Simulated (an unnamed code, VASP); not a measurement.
# GdP: VASP beside the unnamed code, part 2 of 2

Wanted: the spread between two codes on one cell, functional and k mesh.  The cell is taken from a series of runs on this material, whose earlier steps may have relaxed or scaled it; both programs get it as it stands.

VASP 6.6.1 and the unnamed code.

So far. Step 2 (unnamed code: single point, PBEsol): The run ends at a pressure of -3.60 GPa.

## Step 4: Differences

Known differences besides the PAW data sets themselves: VASP starts from the moments at which the unnamed code ended; the cutoff is 420 eV in the unnamed code and 450 eV in VASP; the unnamed code makes its cores anew for this functional, VASP keeps those of its PBE data sets; site moments are counted in spheres of each program's own size. Total energies have different zeros and are not compared.

Both answers:

```tsv
quantity	unnamed code	VASP	difference
pressure (GPa)	-3.60	-3.74	+0.14
total moment (μB)	6.98	6.98	0.00
moment on Gd1 (μB)	6.93	6.80	+0.13
moment on P2 (μB)	-0.08	-0.06	-0.02
```

## Step 5: unnamed code: relaxation, r2SCAN

This run makes the geometry at which the two programs are then compared. The cell compared in this pair holds 47.34 Å³, against 47.28 Å³ for the pair before.

The structure compared here is the end of the unnamed-code relaxation.

input.yaml

```yaml
crystal:
  lattice:
    - [0.0, 2.826036249, 2.826036249]
    - [2.826036249, 0.0, 2.826036249]
    - [2.826036249, 2.826036249, 0.0]
  atoms:
    - { symbol: Gd, position: [0.0, 0.0, 0.0], spin: 7.62 }
    - { symbol: P, position: [0.5, 0.5, 0.5] }
kpoints:
  mp_grid: { grid: [16, 16, 16] }
hamiltonian:
  xc: r2scan
scf:
  occupations: { method: gaussian, width: 0.15 }
output:
  forces: true
  stress: true
  eigenvalues: true
  populations: true
magnetization:
  spin_polarized: true
relax:
  adjacent_minimum: "off"
  f_tol: 0.001
  max_steps: 60
  cell: { stress_tol: 0.01 }
```

Command:

```
$ dft run input.yaml --threads 4 --pin off --max-ram 14336MiB --backend cpu --events-out ev --progress --plain --runs-dir out
```

Numbers of over 12 decimals in the logs are rounded to 6 here.

Log:

```text
[...]
Crystal: 2 atoms, lattice volume = 45.140 Å³
Basis set: ecut = 500 eV, 1139 PW (Γ), exchange–correlation on 120×120×120 points (64 copies of the dense FFT grid, shifted against one another)
Bands: 20, of which v1, the nominal top of the filled ones, is band 12 counted from 1 (11 counted from 0)
Symmetry: 48 space group operations
[...]
cell:  # Å, volume = 47.3378 Å³
    - [0, 2.871172, 2.871172]
    - [2.871172, 0, 2.871172]
    - [2.871172, 2.871172, 0]
  atoms:
    - { symbol: Gd, position: [0, 0, 0] }
    - { symbol: P, position: [0.500000, 0.500000, 0.500000] }
--- Löwdin populations: 2 sites ---
  site symbol       q [e]    m [muB]
     0     Gd     17.4905     7.1449
     1      P      5.4680    -0.1509
  spilling = 0.001803 (of n_electrons = 23.000000)
[key lines of the parts left out:]
SCF converged after 11 iterations
Magnetization: 6.9983 μB (14.9992 up, 8.0008 down)
Free energy (F): -10108.984072 eV
Fermi energy:    10.984037 eV
P = ⅓ Tr σ = 0.0038 GPa (0.038 kbar)
```

The job ended after 30 s (4 threads of Intel Xeon 6975P-C (Granite Rapids), shared host; peak memory 0.8 GiB).

## Step 6: VASP: single point, r2SCAN

The same cell, functional, mesh and smearing now go to VASP, with its own data sets and cutoff.

INCAR

```
SYSTEM = GdP
PREC = Accurate
ENCUT = 450
EDIFF = 1E-06
NELM = 150
ISMEAR = 0
SIGMA = 0.15
LREAL = .FALSE.
ALGO = Normal
METAGGA = R2SCAN
LASPH = .TRUE.
NBANDS = 22
ISPIN = 2
MAGMOM = 7 -0.11
LMAXMIX = 6
AMIX = 0.2
BMIX = 1E-04
AMIX_MAG = 0.8
BMIX_MAG = 1E-04
LORBIT = 11
LWAVE = .FALSE.
LCHARG = .FALSE.
KPAR = 2
ISIF = 2
```

POSCAR

```
GdP
1.0
    0.0000000000      2.8711720733      2.8711720733
    2.8711720733      0.0000000000      2.8711720733
    2.8711720733      2.8711720733      0.0000000000
Gd P
1 1
Direct
    0.0000000000      0.0000000000      0.0000000000
    0.5000000000      0.5000000000      0.5000000000
```

KPOINTS

```
Automatic mesh
0
Gamma
16 16 16
0 0 0
```

The projector-augmented-wave data sets are Gd and P (PBE family, release 64).

Command:

```
$ mpirun -np 2 vasp_std
```

Log:

```text
[banner, memory and clock lines left out]
running    2 mpi-ranks, on    1 nodes
[...]
[... a notice as in an earlier step ...]

 LDA part: xc-table for (None), standard interpolation
 POSCAR, INCAR and KPOINTS ok, starting setup
[...]
entering main loop
       N       E                     dE             d eps       ncg     rms          rms(c)
DAV:   1     0.880014370050E+02    0.88001E+02   -0.76224E+03 17956   0.440E+03
DAV:   2    -0.396891556464E+02   -0.12769E+03   -0.11409E+03 17974   0.413E+02
DAV:   3    -0.557248918980E+02   -0.16036E+02   -0.15693E+02 20288   0.102E+02
DAV:   4    -0.579901968581E+02   -0.22653E+01   -0.22391E+01 23934   0.264E+01
[...]
DAV:  15    -0.536302967380E+02    0.43687E-05   -0.14334E-05 23040   0.454E-02    0.114E-01
DAV:  16    -0.536302936374E+02    0.31006E-05   -0.47176E-06 20134   0.275E-02    0.748E-02
DAV:  17    -0.536302940423E+02   -0.40487E-06   -0.47942E-06 17988   0.385E-02
   1 F= -.53630294E+02 E0= -.53629615E+02  d E =-.135852E-02  mag=     6.9983
```

Hardware: 2 MPI ranks of Intel Xeon 6975P-C (Granite Rapids), shared host.

OUTCAR, selected parts (step 6):

```text
  Total       -0.1181447     -0.1181447     -0.1181447     -0.0000000      0.0000000     -0.0000000
  in kB       -3.9986862     -3.9986862     -3.9986862     -0.0000000      0.0000000     -0.0000000
  external PRESSURE =      -3.9986862 kB  Pullay stress =       0.0000000 kB

 POSITION                                       TOTAL-FORCE (eV/Angst)
 -----------------------------------------------------------------------------------
      0.00000      0.00000      0.00000         0.000000      0.000000      0.000000
      2.87117      2.87117      2.87117        -0.000000      0.000000     -0.000000
 -----------------------------------------------------------------------------------
    total drift:                               -0.000000     -0.000000      0.000000

  FREE ENERGIE OF THE ION-ELECTRON SYSTEM (eV)
  ---------------------------------------------------
  free  energy   TOTEN  =       -53.6302940423 eV

  energy  without entropy=      -53.6289355263  energy(sigma->0) =      -53.62961478

 magnetization (x)
# of ion       s       p       d       f       tot
--------------------------------------------------
    1       -0.012  -0.136   0.078   6.859   6.789
    2       -0.012  -0.072   0.000   0.000  -0.085
--------------------------------------------------
tot         -0.025  -0.208   0.078   6.859   6.705

[... 3 further parts left out ...]
[key lines of the parts left out:]
E-fermi :   4.0758
```

The run ends at a pressure of -0.40 GPa.

## Step 7: Side by side

What differs besides the data sets and the points named for the pairs above, as far as they apply: VASP keeps PBE cores, the unnamed code makes them for the functional; the cutoff is 500 eV in the unnamed code and 450 eV in VASP; the unnamed code's pressure holds a Pulay correction, VASP's none. Total energies have different zeros and are not compared.

The two programs side by side:

```tsv
quantity	unnamed code	VASP	difference
pressure (GPa)	0.00	-0.40	+0.40
total moment (μB)	7.00	7.00	0.00
moment on Gd1 (μB)	7.00	6.79	+0.21
moment on P2 (μB)	-0.11	-0.09	-0.03
```

## Step 8: What came out

```
difference in moment on Gd1 (single point, PBEsol) : 0.13 μB
difference in moment on Gd1 (single point, r2SCAN) : 0.21 μB
```

What this shows: The difference in moment on Gd1 is 0.13 μB (single point, PBEsol). How closely two codes agree says nothing of how well the functional describes the real material.

[Lines on the potential files, build, host, timing and source positions are cut from VASP's logs without a mark.]

[Logs are printed without paths, hosts, clocks, repeated set-up lines and the standing remarks that a program may print on its own settings, such as how far it seeks lower states.]

[Hosts, paths, dates, database ids (printed as entryN), source tags and the programs' standing remarks are cut or masked in the printed files.]
